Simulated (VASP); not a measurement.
# LiPb (Pm-3m) in VASP: notebook

The runs below take LiPb through single point, with r2SCAN.

Everything below comes from runs of VASP 6.6.1. Logs are shortened: lines on timing, memory, paths and dates and some standing lists are left out, and cuts for length are marked.

## 1. The cell of the first run

Symmetry: Pm-3m, No. 221, cubic system. The conventional cell has a = 3.564 Å, b = 3.564 Å, c = 3.564 Å, α = 90.00°, β = 90.00°, γ = 90.00°. Li (site symmetry m-3m) has 8 Pb at 3.09 Å and 6 Li at 3.56 Å within 4.1 Å. Within 4.1 Å of Pb (site symmetry m-3m) lie 8 Li at 3.09 Å and 6 Pb at 3.56 Å.

## 2. Single point, r2SCAN

Contents of POSCAR:

```
LiPb
1.0
    3.5635295800      0.0000000000      0.0000000000
    0.0000000000      3.5635295800      0.0000000000
    0.0000000000      0.0000000000      3.5635295800
Li Pb
1 1
Direct
    0.5000000000      0.5000000000      0.5000000000
    0.0000000000      0.0000000000      0.0000000000
```

Contents of INCAR.step1:

```
PREC = Accurate
ENCUT = 520
ISMEAR = -1
SIGMA = 0.1
LREAL = F
LASPH = T
NELM = 100
NBANDS = 16
GGA = PE
ALGO = Normal
EDIFF = 1E-4
LWAVE = T
LCHARG = F
```

Contents of INCAR.step2:

```
PREC = Accurate
ENCUT = 520
EDIFF = 1E-6
ISMEAR = -1
SIGMA = 0.1
LREAL = F
LASPH = T
NELM = 100
ALGO = Normal
ISIF = 2
LWAVE = F
LCHARG = F
METAGGA = R2SCAN
LMIXTAU = T
NBANDS = 16
ISTART = 1
```

Contents of KPOINTS:

```
Automatic mesh
0
Gamma
  10 10 10
```

Potentials or basis: VASP PAW PBE potentials, release 64 (Li_sv, Pb_d).

The run is started by

```bash
> cat potpaw_PBE.64/Li_sv/POTCAR potpaw_PBE.64/Pb_d/POTCAR > POTCAR
> cp INCAR.step1 INCAR
> mpirun -np 1 vasp_std > vasp.out
> cp INCAR.step2 INCAR
> mpirun -np 1 vasp_std > vasp.out
```

OUTCAR:

```text
PREC = Accurate
   ENCUT = 520
   EDIFF = 1E-6
   ISMEAR = -1
   LREAL = F
   LASPH = T
   NELM = 100
   ISIF = 2
   METAGGA = R2SCAN
   ISTART = 1

 ion  position               nearest neighbor table
   1  0.500  0.500  0.500-   2 3.09   2 3.09   2 3.09   2 3.09   2 3.09   2 3.09   2 3.09   2 3.09

   2  0.000  0.000  0.000-   1 3.09   1 3.09   1 3.09   1 3.09   1 3.09   1 3.09   1 3.09   1 3.09

  LATTYP: Found a simple cubic cell.
 ALAT       =     3.5635295800

  Lattice vectors:

 A1 = (   3.5635295800,   0.0000000000,   0.0000000000)
 A2 = (   0.0000000000,   3.5635295800,   0.0000000000)
 A3 = (   0.0000000000,   0.0000000000,   3.5635295800)

Analysis of symmetry for initial positions (statically):
=====================================================================
 Subroutine PRICEL returns:
 Original cell was already a primitive cell.

 Routine SETGRP: Setting up the symmetry group for a
 simple cubic supercell.

 Subroutine GETGRP returns: Found 48 space group operations
 (whereof 48 operations were pure point group operations)
 out of a pool of 48 trial point group operations.

The static configuration has the point symmetry O_h .

Analysis of symmetry for dynamics (positions and initial velocities):
=====================================================================
 Subroutine PRICEL returns:
 Original cell was already a primitive cell.

 Routine SETGRP: Setting up the symmetry group for a
 simple cubic supercell.

 Subroutine GETGRP returns: Found 48 space group operations
 (whereof 48 operations were pure point group operations)
 out of a pool of 48 trial point group operations.

The dynamic configuration has the point symmetry O_h .

 Subroutine INISYM returns: Found 48 space group operations
 (whereof 48 operations are pure point group operations),
 and found     1 'primitive' translations

----------------------------------------------------------------------------------------

                                     Primitive cell

  volume of cell :      45.2523

  direct lattice vectors                    reciprocal lattice vectors
     3.563529580  0.000000000  0.000000000     0.280620654  0.000000000  0.000000000
     0.000000000  3.563529580  0.000000000     0.000000000  0.280620654  0.000000000
     0.000000000  0.000000000  3.563529580     0.000000000  0.000000000  0.280620654

  length of vectors
     3.563529580  3.563529580  3.563529580     0.280620654  0.280620654  0.280620654

  position of ions in fractional coordinates (direct lattice)
     0.500000000  0.500000000  0.500000000
     0.000000000  0.000000000  0.000000000

  ion indices of the primitive-cell ions
   primitive index   ion index
                 1           1
                 2           2

----------------------------------------------------------------------------------------

 KPOINTS: Automatic mesh

Automatic generation of k-mesh.
 Grid dimensions read from file:
 generate k-points for:   10   10   10

 Generating k-lattice:

  Cartesian coordinates                     Fractional coordinates (reciprocal lattice)
     0.028062065  0.000000000  0.000000000     0.100000000  0.000000000  0.000000000
     0.000000000  0.028062065  0.000000000     0.000000000  0.100000000  0.000000000
     0.000000000  0.000000000  0.028062065     0.000000000  0.000000000  0.100000000

  Length of vectors
     0.028062065  0.028062065  0.028062065

  Shift w.r.t. Gamma in fractional coordinates (k-lattice)
     0.000000000  0.000000000  0.000000000

 Subroutine IBZKPT returns following result:
 ===========================================

 Found     56 irreducible k-points:

 Following reciprocal coordinates:
            Coordinates               Weight
  0.000000  0.000000  0.000000      1.000000
  0.100000  0.000000  0.000000      6.000000
  0.200000  0.000000  0.000000      6.000000
  0.300000  0.000000  0.000000      6.000000
  0.400000  0.000000  0.000000      6.000000
  0.500000  0.000000  0.000000      3.000000
[... 16 lines left out ...]
  0.200000  0.100000  0.100000     24.000000
  0.300000  0.100000  0.100000     24.000000
 [... further k-points ...]
   k-points           NKPTS =     56   k-points in BZ     NKDIM =     56   number of bands    NBANDS=     16
   number of dos      NEDOS =    301   number of ions     NIONS =      2
   total plane-waves  NPLWV =  21952
   dimension x,y,z NGX =    28 NGY =   28 NGZ =   28
   dimension x,y,z NGXF=    56 NGYF=   56 NGZF=   56
   ions per type =               1   1
   NGX,Y,Z   is equivalent  to a cutoff of  13.06, 13.06, 13.06 a.u.
   NGXF,Y,Z  is equivalent  to a cutoff of  26.13, 26.13, 26.13 a.u.
 SYSTEM =  unknown system
   PREC   = accura    normal or accurate (medium, high low for compatibility)
   ISTART =      1    job   : 0-new  1-cont  2-samecut
   ICHARG =      0    charge: 1-file 2-atom 10-const
   ISPIN  =      1    spin polarized calculation?
   LNONCOLLINEAR =      F non collinear calculations
   LSORBIT =      F    spin-orbit coupling
   LASPH  =      T    aspherical Exc in radial PAW
   ENCUT  =  520.0 eV  38.22 Ry    6.18 a.u.   6.63  6.63  6.63*2*pi/ulx,y,z
   NELM   =    100;   NELMIN=  2; NELMDL=  0     # of ELM steps
   EDIFF  = 0.1E-05   stopping-criterion for ELM
   LREAL  =      F    real-space projection
   EDIFFG = 0.1E-04   stopping-criterion for IOM
   NSW    =      0    number of steps for IOM
   IBRION =     -1    ionic relax: 0-MD 1-quasi-New 2-CG
   NFREE  =      0    steps in history (QN), initial steepest desc. (CG)
   ISIF   =      2    stress and relaxation
   ISYM   =      2    0-nonsym 1-usesym 2-fastsym
   POTIM  = 0.5000    time-step for ionic-motion
   TEBEG  =    0.0;   TEEND  =   0.0 temperature during run
   PSTRESS=    0.0 pullay stress
   NELECT =      17.0000    total number of electrons
   NUPDOWN=      -1.0000    fix difference up-down
   EMIN   =  10.00;   EMAX   =-10.00  energy-range for DOS
   EFERMI =   0.00;   METHOD = LEGACY
   ISMEAR =    -1;   SIGMA  =   0.10  broadening in eV -4-tet -1-fermi 0-gaus
   EFERMI_NEDOS =   21; number of points for ismear=-14 and -15
   IALGO  =     38    algorithm
   IMIX   =      4    mixing-type and parameters
     AMIX     =   0.40;   BMIX     =  1.00
     AMIX_MAG =   1.60;   BMIX_MAG =  1.00
  volume/ion in A,a.u.               =      22.63       152.69
  Fermi-wavevector in a.u.,A,eV,Ry     =   1.181256  2.232251 18.985110  1.395366
  Thomas-Fermi vector in A             =   2.317533
   LORBIT       =      0    0 simple, 1 ext, 2 COOP (PROOUT), +10 PAW based schemes
   METAGGA = R2SCAN    functional components
   LHFCALC =     F    Hartree Fock is set to
   AEXX    =    0.0000 exact exchange contribution
   IVDW    =     0    specifies the selected vdW correction
   LEPSILON=     F    determine dielectric tensor
   LRPA    =     F    only Hartree local field effects (RPA)
 non-spin polarized calculation
  energy-cutoff  :      520.00
  volume of cell :       45.25
 maximum number of plane-waves:      1246
 NGX is ok and might be reduce to    28
   NGX = 13   NGY = 13   NGZ = 13

 number of electron      17.0000011 magnetization

 Free energy of the ion-electron system (eV)
  ---------------------------------------------------
  ext. energy  EPLUGINS =         0.00000000
  ---------------------------------------------------
  free energy    TOTEN  =       -59.34312524 eV

  energy without entropy =      -59.32487705  energy(sigma->0) =      -59.33400114

 E-fermi :   5.3012     XC(G=0): -10.0892

 val. band max:        5.1744872880   @ k =   0.5000   0.5000   0.4000
 cond. band min:       5.3061432747   @ k =   0.5000   0.3000   0.3000
 fundamental gap:      0.1316559868
 Fermi energy:         5.3011923881

 k-point     1 :       0.0000    0.0000    0.0000
  band No.  band energies     occupation
      1     -43.2112      2.00000
      2     -12.1472      2.00000
      3     -12.1472      2.00000
      4     -11.8973      2.00000
      5     -11.8973      2.00000
      6     -11.8973      2.00000
[... 8 lines left out ...]
     15      19.0552      0.00000
     16      19.0552      0.00000

 k-point     2 :       0.1000    0.0000    0.0000
  band No.  band energies     occupation
      1     -43.2111      2.00000
      2     -12.1458      2.00000
      3     -12.1257      2.00000
      4     -11.9050      2.00000
      5     -11.9050      2.00000
      6     -11.8966      2.00000
[... 8 lines left out ...]
     15      18.3931      0.00000
     16      18.6163      0.00000

 k-point     3 :       0.2000    0.0000    0.0000
  band No.  band energies     occupation
      1     -43.2109      2.00000
      2     -12.1420      2.00000
      3     -12.0697      2.00000
      4     -11.9252      2.00000
      5     -11.9252      2.00000
      6     -11.8949      2.00000
[... 8 lines left out ...]
     15      16.8649      0.00000
     16      17.8102      0.00000

 k-point     4 :       0.3000    0.0000    0.0000
  band No.  band energies     occupation
      1     -43.2105      2.00000
      2     -12.1372      2.00000
      3     -12.0011      2.00000
      4     -11.9499      2.00000
      5     -11.9499      2.00000
      6     -11.8927      2.00000
[... 8 lines left out ...]
     15      16.4969      0.00000
     16      17.0486      0.00000
[... 324 lines left out ...]
 k-point    22 :       0.1000    0.1000    0.1000
  band No.  band energies     occupation
      1     -43.2109      2.00000
      2     -12.1125      2.00000
      3     -12.1125      2.00000
      4     -11.9130      2.00000
      5     -11.9119      2.00000
      6     -11.9119      2.00000
[... 8 lines left out ...]
     15      17.3028      0.00000
     16      17.3028      0.00000

 k-point    23 :       0.2000    0.1000    0.1000
  band No.  band energies     occupation
      1     -43.2107      2.00000
      2     -12.1089      2.00000
      3     -12.0555      2.00000
      4     -11.9333      2.00000
      5     -11.9326      2.00000
      6     -11.9103      2.00000
[... 8 lines left out ...]
     15      16.1335      0.00000
     16      17.1788      0.00000

 k-point    24 :       0.3000    0.1000    0.1000
  band No.  band energies     occupation
      1     -43.2103      2.00000
      2     -12.1044      2.00000
      3     -11.9856      2.00000
      4     -11.9584      2.00000
      5     -11.9581      2.00000
      6     -11.9079      2.00000
[... 8 lines left out ...]
     15      16.8832      0.00000
     16      18.6800      0.00000

 [... further k-points ...]

------------------------ aborting loop because EDIFF is reached ----------------------------------------

  FORCE on cell =-STRESS in cart. coord.  units (eV):
  Direction    XX          YY          ZZ          XY          YZ          ZX
  --------------------------------------------------------------------------------------
  -------------------------------------------------------------------------------------
  Total       -0.2600551     -0.2600551     -0.2600551     -0.0000000      0.0000000     -0.0000000
  in kB       -9.2073537     -9.2073537     -9.2073537     -0.0000000      0.0000000     -0.0000000
  external PRESSURE =      -9.2073537 kB  Pullay stress =       0.0000000 kB

 VOLUME and BASIS-vectors are now :
 -----------------------------------------------------------------------------
  energy-cutoff  :      520.00
  volume of cell :       45.25
      direct lattice vectors                 reciprocal lattice vectors
     3.563529580  0.000000000  0.000000000     0.280620654  0.000000000  0.000000000
     0.000000000  3.563529580  0.000000000     0.000000000  0.280620654  0.000000000
     0.000000000  0.000000000  3.563529580     0.000000000  0.000000000  0.280620654

 POSITION                                       TOTAL-FORCE (eV/Angst)
 -----------------------------------------------------------------------------------
      1.78176      1.78176      1.78176         0.000000      0.000000      0.000000
      0.00000      0.00000      0.00000         0.000000      0.000000      0.000000
 -----------------------------------------------------------------------------------
    total drift:                               -0.000000      0.000000      0.000000

  FREE ENERGIE OF THE ION-ELECTRON SYSTEM (eV)
  ---------------------------------------------------
  free  energy   TOTEN  =       -59.3431252402 eV

  energy  without entropy=      -59.3248770493  energy(sigma->0) =      -59.33400114
```

It took 2.1 min on 1 thread of Intel Xeon 6975P-C (Granite Rapids), shared host; peak memory 0.19 GiB.

Results:

```
Free energy            : -59.3431 eV
Band gap on the k mesh : zero (an odd number of electrons rules out a gap without spin polarisation)
```

Caveat: the cutoff is under 1.25 times the usual one of these potentials, so pressure, stress and relaxed cells hold a basis-set (Pulay) error; the PAW data sets were made with another functional, which shifts forces and pressure a little; spin-orbit coupling is left out, which moves the levels of the heavy elements.

## 3. Single point, r2SCAN

This run uses another cell than the first one, of 23.07 Å³/atom.

Contents of POSCAR:

```
LiPb
1.0
    3.5866700300      0.0000000000      0.0000000000
    0.0000000000      3.5866700300      0.0000000000
    0.0000000000      0.0000000000      3.5866700300
Li Pb
1 1
Direct
    0.5000000000      0.5000000000      0.5000000000
    0.0000000000      0.0000000000      0.0000000000
```

Contents of INCAR.step1:

```
SYSTEM = LiPb
PREC     = Accurate       ! precision mode
ENCUT    = 520            ! plane-wave cutoff, eV
ISMEAR   = -1             ! smearing method
SIGMA    = 0.1            ! smearing width, eV
LREAL    = .False.        ! projectors in reciprocal space
LASPH    = .True.         ! aspherical terms in the spheres
NELM     = 100            ! most SCF steps
NBANDS   = 16             ! bands
GGA      = PE             ! functional
ALGO     = Normal         ! electronic algorithm
EDIFF    = 1E-4           ! SCF threshold, eV
LWAVE    = .True.         ! write WAVECAR
LCHARG   = .False.        ! write CHGCAR
```

Contents of INCAR.step2:

```
SYSTEM = LiPb
PREC     = Accurate       ! precision mode
ENCUT    = 520            ! plane-wave cutoff, eV
EDIFF    = 1E-6           ! SCF threshold, eV
ISMEAR   = -1             ! smearing method
SIGMA    = 0.1            ! smearing width, eV
LREAL    = .False.        ! projectors in reciprocal space
LASPH    = .True.         ! aspherical terms in the spheres
NELM     = 100            ! most SCF steps
ALGO     = Normal         ! electronic algorithm
ISIF     = 2              ! what is computed and relaxed
LWAVE    = .False.        ! write WAVECAR
LCHARG   = .True.         ! write CHGCAR
METAGGA  = R2SCAN         ! meta-GGA
LMIXTAU  = .True.       
LELF     = .True.         ! ELF
LVHAR    = .True.       
NBANDS   = 16             ! bands
ISTART   = 1
```

Contents of KPOINTS:

```
Automatic mesh
0
Gamma
  10 10 10
  0 0 0
```

Potentials or basis: VASP PAW PBE potentials, release 64 (Li_sv, Pb_d).

The run is started by

```bash
> cat potpaw_PBE.64/Li_sv/POTCAR potpaw_PBE.64/Pb_d/POTCAR > POTCAR
> cp INCAR.step1 INCAR
> mpirun -np 1 vasp_std > vasp.out
> cp INCAR.step2 INCAR
> mpirun -np 1 vasp_std > vasp.out
```

It took 1.9 min on 1 thread of Intel Xeon 6975P-C (Granite Rapids), shared host; peak memory 0.19 GiB.

Results (log left out):

```
Free energy            : -59.3369 eV
Band gap on the k mesh : zero (an odd number of electrons rules out a gap without spin polarisation)
```

Levels at points of the mesh, in eV from the Fermi level:
| k point | band 4 | band 5 | band 6 | band 7 | band 8 | band 9 | band 10 | band 11 | band 12 | band 13 |
| --- | --- | --- | --- | --- | --- | --- | --- | --- | --- | --- |
| (0.00, 0.00, 0.00) | -17.19 | -17.19 | -17.19 | -10.83 | 2.41 | 2.41 | 2.41 | 5.97 | 6.70 | 6.70 |
| (0.50, 0.00, 0.00) | -17.26 | -17.21 | -17.18 | -9.29 | -4.02 | 4.65 | 4.65 | 6.41 | 7.93 | 7.93 |
| (0.50, 0.50, 0.00) | -17.25 | -17.25 | -17.06 | -7.58 | -2.81 | -2.81 | 2.65 | 6.50 | 9.27 | 9.59 |
| (0.50, 0.50, 0.50) | -17.35 | -17.06 | -17.06 | -5.99 | -0.67 | -0.67 | -0.67 | 2.86 | 2.86 | 2.86 |

Caveat: the cutoff is under 1.25 times the usual one of these potentials, so pressure, stress and relaxed cells hold a basis-set (Pulay) error; the PAW data sets were made with another functional, which shifts forces and pressure a little; spin-orbit coupling is left out, which moves the levels of the heavy elements.

[end of part 1 of 2]

The gap in the log of VASP goes by the Fermi energy; the results here count the filled bands.